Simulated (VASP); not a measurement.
# Ti2Ga (P6_3/mmc) in VASP: single point with r2SCAN

Aim: the single point of Ti2Ga with r2SCAN.

Everything below comes from runs of VASP 6.6.1. Logs are shortened: lines on timing, memory, paths and dates and some standing lists are left out, and cuts for length are marked.

## 1. The cell of the first run

Symmetry: P6_3/mmc, No. 194, hexagonal system. Conventional cell: a = 4.138 Å, b = 4.138 Å, c = 4.912 Å, α = 90.00°, β = 90.00°, γ = 120.00°. Within 3.2 Å of Ti (site symmetry -6m2) lie 5 Ga at 2.39 to 2.46 Å and 6 Ti at 2.69 Å. Within 3.2 Å of Ti (site symmetry -3m) lie 8 Ti at 2.46 to 2.69 Å and 6 Ga at 2.69 Å. Ga (site symmetry -6m2) has 11 Ti at 2.39 to 2.69 Å within 3.2 Å.

## 2. Single point, r2SCAN

The input, POSCAR:

```
Ti2Ga
1.0
    4.1376344750      0.0000000000      0.0000000000
   -2.0688172375      3.5832965669      0.0000000000
    0.0000000000      0.0000000000      4.9117441330
Ti Ga
4 2
Direct
    0.3333333333      0.6666666667      0.7500000000
    0.6666666667      0.3333333333      0.2500000000
    0.0000000000      0.0000000000      0.0000000000
    0.0000000000      0.0000000000      0.5000000000
    0.3333333333      0.6666666667      0.2500000000
    0.6666666667      0.3333333333      0.7500000000
```

The input, INCAR.step1:

```
  ALGO = Normal
  EDIFF = 1E-4
  ENCUT = 520
  GGA = PE
  ISMEAR = 0
  LASPH = True
  LCHARG = False
  LREAL = False
  LWAVE = True
  NBANDS = 46
  NELM = 100
  PREC = Accurate
  SIGMA = 0.1
```

The input, INCAR.step2:

```
  ALGO = Normal
  EDIFF = 1E-6
  ENCUT = 520
  ISIF = 2
  ISMEAR = 0
  ISTART = 1
  LASPH = True
  LCHARG = True
  LELF = True
  LMIXTAU = True
  LREAL = False
  LVHAR = True
  LWAVE = False
  METAGGA = R2SCAN
  NBANDS = 46
  NELM = 100
  PREC = Accurate
  SIGMA = 0.1
```

The input, KPOINTS:

```
k-points
0
Gamma
  12 12 8
```

Potentials or basis: VASP PAW PBE potentials, release 64 (Ti_sv, Ga_d).

Command:

```bash
$ cat potpaw_PBE.64/Ti_sv/POTCAR potpaw_PBE.64/Ga_d/POTCAR > POTCAR
$ cp INCAR.step1 INCAR
$ mpirun -np 1 vasp_std > vasp.out
$ cp INCAR.step2 INCAR
$ mpirun -np 1 vasp_std > vasp.out
```

OUTCAR:

```text
EDIFF = 1E-6
   ENCUT = 520
   ISIF = 2
   ISMEAR = 0
   ISTART = 1
   LASPH = True
   LREAL = False
   METAGGA = R2SCAN
   NELM = 100
   PREC = Accurate

 ion  position               nearest neighbor table
   1  0.333  0.667  0.750-   6 2.39   6 2.39   6 2.39   5 2.46   5 2.46   3 2.69   4 2.69   4 2.69
                             3 2.69   4 2.69   3 2.69
   2  0.667  0.333  0.250-   5 2.39   5 2.39   5 2.39   6 2.46   6 2.46   3 2.69   4 2.69   3 2.69
                             4 2.69   3 2.69   4 2.69
   3  0.000  0.000  0.000-   4 2.46   4 2.46   1 2.69   5 2.69   6 2.69   2 2.69   1 2.69   5 2.69
                             2 2.69   6 2.69   2 2.69   6 2.69   1 2.69   5 2.69
   4  0.000  0.000  0.500-   3 2.46   3 2.46   1 2.69   5 2.69   6 2.69   2 2.69   1 2.69   5 2.69
                             2 2.69   6 2.69   2 2.69   6 2.69   1 2.69   5 2.69
   5  0.333  0.667  0.250-   2 2.39   2 2.39   2 2.39   1 2.46   1 2.46   3 2.69   4 2.69   4 2.69
                             3 2.69   4 2.69   3 2.69
   6  0.667  0.333  0.750-   1 2.39   1 2.39   1 2.39   2 2.46   2 2.46   3 2.69   4 2.69   3 2.69
                             4 2.69   3 2.69   4 2.69

  LATTYP: Found a hexagonal cell.
 ALAT       =     4.1376344750
 C/A-ratio  =     1.1870899091

  Lattice vectors:

 A1 = (   4.1376344750,   0.0000000000,   0.0000000000)
 A2 = (  -2.0688172375,   3.5832965669,   0.0000000000)
 A3 = (   0.0000000000,   0.0000000000,   4.9117441330)

Analysis of symmetry for initial positions (statically):
=====================================================================
 Subroutine PRICEL returns:
 Original cell was already a primitive cell.

 Routine SETGRP: Setting up the symmetry group for a
 hexagonal supercell.

 Subroutine GETGRP returns: Found 24 space group operations
 (whereof 12 operations were pure point group operations)
 out of a pool of 24 trial point group operations.

The static configuration has the point symmetry D_3d.
 The point group associated with its full space group is D_6h.

Analysis of symmetry for dynamics (positions and initial velocities):
=====================================================================
 Subroutine PRICEL returns:
 Original cell was already a primitive cell.

 Routine SETGRP: Setting up the symmetry group for a
 hexagonal supercell.

 Subroutine GETGRP returns: Found 24 space group operations
 (whereof 12 operations were pure point group operations)
 out of a pool of 24 trial point group operations.

The dynamic configuration has the point symmetry D_3d.
 The point group associated with its full space group is D_6h.

 Subroutine INISYM returns: Found 24 space group operations
 (whereof 12 operations are pure point group operations),
 and found     1 'primitive' translations

----------------------------------------------------------------------------------------

                                     Primitive cell

  volume of cell :      72.8233

  direct lattice vectors                    reciprocal lattice vectors
     4.137634475  0.000000000  0.000000000     0.241683988  0.139536315  0.000000000
    -2.068817237  3.583296567  0.000000000     0.000000000  0.279072631  0.000000000
     0.000000000  0.000000000  4.911744133     0.000000000  0.000000000  0.203593667

  length of vectors
     4.137634475  4.137634475  4.911744133     0.279072631  0.279072631  0.203593667

  position of ions in fractional coordinates (direct lattice)
     0.333333333  0.666666667  0.750000000
     0.666666667  0.333333333  0.250000000
     0.000000000  0.000000000  0.000000000
     0.000000000  0.000000000  0.500000000
     0.333333333  0.666666667  0.250000000
     0.666666667  0.333333333  0.750000000

  ion indices of the primitive-cell ions
   primitive index   ion index
                 1           1
                 2           2
                 3           3
                 4           4
                 5           5
                 6           6

----------------------------------------------------------------------------------------

 KPOINTS: k-points

Automatic generation of k-mesh.
 Grid dimensions read from file:
 generate k-points for:   12   12    8

 Generating k-lattice:

  Cartesian coordinates                     Fractional coordinates (reciprocal lattice)
     0.020140332  0.011628026  0.000000000     0.083333333  0.000000000  0.000000000
     0.000000000  0.023256053  0.000000000     0.000000000  0.083333333  0.000000000
     0.000000000  0.000000000  0.025449208     0.000000000  0.000000000  0.125000000

  Length of vectors
     0.023256053  0.023256053  0.025449208

  Shift w.r.t. Gamma in fractional coordinates (k-lattice)
     0.000000000  0.000000000  0.000000000

 Subroutine IBZKPT returns following result:
 ===========================================

 Found     95 irreducible k-points:

 Following reciprocal coordinates:
            Coordinates               Weight
  0.000000  0.000000  0.000000      1.000000
  0.083333  0.000000  0.000000      6.000000
  0.166667 -0.000000  0.000000      6.000000
  0.250000 -0.000000  0.000000      6.000000
  0.333333 -0.000000  0.000000      6.000000
  0.416667 -0.000000  0.000000      6.000000
[... 16 lines left out ...]
  0.250000 -0.000000  0.125000     12.000000
  0.333333 -0.000000  0.125000     12.000000
 [... further k-points ...]
   k-points           NKPTS =     95   k-points in BZ     NKDIM =     95   number of bands    NBANDS=     46
   number of dos      NEDOS =    301   number of ions     NIONS =      6
   total plane-waves  NPLWV =  40960
   dimension x,y,z NGX =    32 NGY =   32 NGZ =   40
   dimension x,y,z NGXF=    64 NGYF=   64 NGZF=   80
   ions per type =               4   2
   NGX,Y,Z   is equivalent  to a cutoff of  12.86, 12.86, 13.54 a.u.
   NGXF,Y,Z  is equivalent  to a cutoff of  25.71, 25.71, 27.08 a.u.
 SYSTEM =  unknown system
   PREC   = accura    normal or accurate (medium, high low for compatibility)
   ISTART =      1    job   : 0-new  1-cont  2-samecut
   ICHARG =      0    charge: 1-file 2-atom 10-const
   ISPIN  =      1    spin polarized calculation?
   LNONCOLLINEAR =      F non collinear calculations
   LSORBIT =      F    spin-orbit coupling
   LASPH  =      T    aspherical Exc in radial PAW
   ENCUT  =  520.0 eV  38.22 Ry    6.18 a.u.   7.69  7.69  9.13*2*pi/ulx,y,z
   NELM   =    100;   NELMIN=  2; NELMDL=  0     # of ELM steps
   EDIFF  = 0.1E-05   stopping-criterion for ELM
   LREAL  =      F    real-space projection
   EDIFFG = 0.1E-04   stopping-criterion for IOM
   NSW    =      0    number of steps for IOM
   IBRION =     -1    ionic relax: 0-MD 1-quasi-New 2-CG
   NFREE  =      0    steps in history (QN), initial steepest desc. (CG)
   ISIF   =      2    stress and relaxation
   ISYM   =      2    0-nonsym 1-usesym 2-fastsym
   POTIM  = 0.5000    time-step for ionic-motion
   TEBEG  =    0.0;   TEEND  =   0.0 temperature during run
   PSTRESS=    0.0 pullay stress
   NELECT =      74.0000    total number of electrons
   NUPDOWN=      -1.0000    fix difference up-down
   EMIN   =  10.00;   EMAX   =-10.00  energy-range for DOS
   EFERMI =   0.00;   METHOD = LEGACY
   ISMEAR =     0;   SIGMA  =   0.10  broadening in eV -4-tet -1-fermi 0-gaus
   EFERMI_NEDOS =   21; number of points for ismear=-14 and -15
   IALGO  =     38    algorithm
   IMIX   =      4    mixing-type and parameters
     AMIX     =   0.40;   BMIX     =  1.00
     AMIX_MAG =   1.60;   BMIX_MAG =  1.00
  volume/ion in A,a.u.               =      12.14        81.91
  Fermi-wavevector in a.u.,A,eV,Ry     =   1.645869  3.110241 36.856604  2.708884
  Thomas-Fermi vector in A             =   2.735593
   LORBIT       =      0    0 simple, 1 ext, 2 COOP (PROOUT), +10 PAW based schemes
   METAGGA = R2SCAN    functional components
   LHFCALC =     F    Hartree Fock is set to
   AEXX    =    0.0000 exact exchange contribution
   IVDW    =     0    specifies the selected vdW correction
   LEPSILON=     F    determine dielectric tensor
   LRPA    =     F    only Hartree local field effects (RPA)
 non-spin polarized calculation
 Gauss-broadening in eV      SIGMA  =   0.10
  energy-cutoff  :      520.00
  volume of cell :       72.82
 maximum number of plane-waves:      2010
 NGX is ok and might be reduce to    32
   NGX = 15   NGY = 15   NGZ = 19

 number of electron      73.9999988 magnetization

 Free energy of the ion-electron system (eV)
  ---------------------------------------------------
  ext. energy  EPLUGINS =         0.00000000
  ---------------------------------------------------
  free energy    TOTEN  =       -73.92597835 eV

  energy without entropy =      -73.90351155  energy(sigma->0) =      -73.91474495

 E-fermi :  11.3943     XC(G=0): -14.5743

 val. band max:       11.3801457480   @ k =   0.3333  -0.0000   0.2500
 cond. band min:      11.3962962752   @ k =   0.4167  -0.0000   0.1250
 fundamental gap:      0.0161505272
 Fermi energy:        11.3942527873

 k-point     1 :       0.0000    0.0000    0.0000
  band No.  band energies     occupation
      1     -46.9883      2.00000
      2     -46.8166      2.00000
      3     -46.6524      2.00000
      4     -46.5341      2.00000
      5     -22.8762      2.00000
      6     -22.5043      2.00000
[... 38 lines left out ...]
     45      15.3228      0.00000
     46      15.7896      0.00000

 k-point     2 :       0.0833    0.0000    0.0000
  band No.  band energies     occupation
      1     -46.9832      2.00000
      2     -46.8168      2.00000
      3     -46.6573      2.00000
      4     -46.5340      2.00000
      5     -22.8893      2.00000
      6     -22.5164      2.00000
[... 38 lines left out ...]
     45      15.3168      0.00000
     46      15.8846      0.00000

 k-point     3 :       0.1667   -0.0000    0.0000
  band No.  band energies     occupation
      1     -46.9682      2.00000
      2     -46.8175      2.00000
      3     -46.6716      2.00000
      4     -46.5338      2.00000
      5     -22.9232      2.00000
      6     -22.5463      2.00000
[... 1018 lines left out ...]
     45      15.1240      0.00000
     46      15.7125      0.00000

 k-point    24 :       0.3333   -0.0000    0.1250
  band No.  band energies     occupation
      1     -46.9094      2.00000
      2     -46.8228      2.00000
      3     -46.7162      2.00000
      4     -46.5424      2.00000
      5     -22.9516      2.00000
      6     -22.6005      2.00000
[... 38 lines left out ...]
     45      14.9942      0.00000
     46      15.3412      0.00000

 [... further k-points ...]

------------------------ aborting loop because EDIFF is reached ----------------------------------------

  FORCE on cell =-STRESS in cart. coord.  units (eV):
  Direction    XX          YY          ZZ          XY          YZ          ZX
  --------------------------------------------------------------------------------------
  -------------------------------------------------------------------------------------
  Total       27.7145041     27.7145041     27.7484308      0.0000000     -0.0000000      0.0000000
  in kB      609.7433673    609.7433673    610.4897844      0.0000000     -0.0000000      0.0000000
  external PRESSURE =     609.9921730 kB  Pullay stress =       0.0000000 kB

 VOLUME and BASIS-vectors are now :
 -----------------------------------------------------------------------------
  energy-cutoff  :      520.00
  volume of cell :       72.82
      direct lattice vectors                 reciprocal lattice vectors
     4.137634475  0.000000000  0.000000000     0.241683988  0.139536315  0.000000000
    -2.068817237  3.583296567  0.000000000     0.000000000  0.279072631  0.000000000
     0.000000000  0.000000000  4.911744133     0.000000000  0.000000000  0.203593667

 POSITION                                       TOTAL-FORCE (eV/Angst)
 -----------------------------------------------------------------------------------
     -0.00000      2.38886      3.68381        -0.000000      0.000000      0.000000
      2.06882      1.19443      1.22794         0.000000     -0.000000      0.000000
      0.00000      0.00000      0.00000         0.000000      0.000000      0.000000
      0.00000      0.00000      2.45587         0.000000      0.000000      0.000000
     -0.00000      2.38886      1.22794         0.000000     -0.000000     -0.000000
      2.06882      1.19443      3.68381        -0.000000      0.000000     -0.000000
 -----------------------------------------------------------------------------------
    total drift:                               -0.000000      0.000000     -0.000000

  FREE ENERGIE OF THE ION-ELECTRON SYSTEM (eV)
  ---------------------------------------------------
  free  energy   TOTEN  =       -73.9259783468 eV

  energy  without entropy=      -73.9035115547  energy(sigma->0) =      -73.91474495
```

It took 28 min on 1 thread of Intel Xeon 8259CL, shared host; peak memory 0.38 GiB.

What came out:

```yaml
Free_energy: -73.9260 eV
Pressure: 61.0 GPa
Band_gap_on_the_k_mesh: zero (bands 37 and 38 overlap by 1.27 eV)
```

Caveat: the cell stands under pressure; the PAW data sets were made with another functional, which shifts forces and pressure a little.
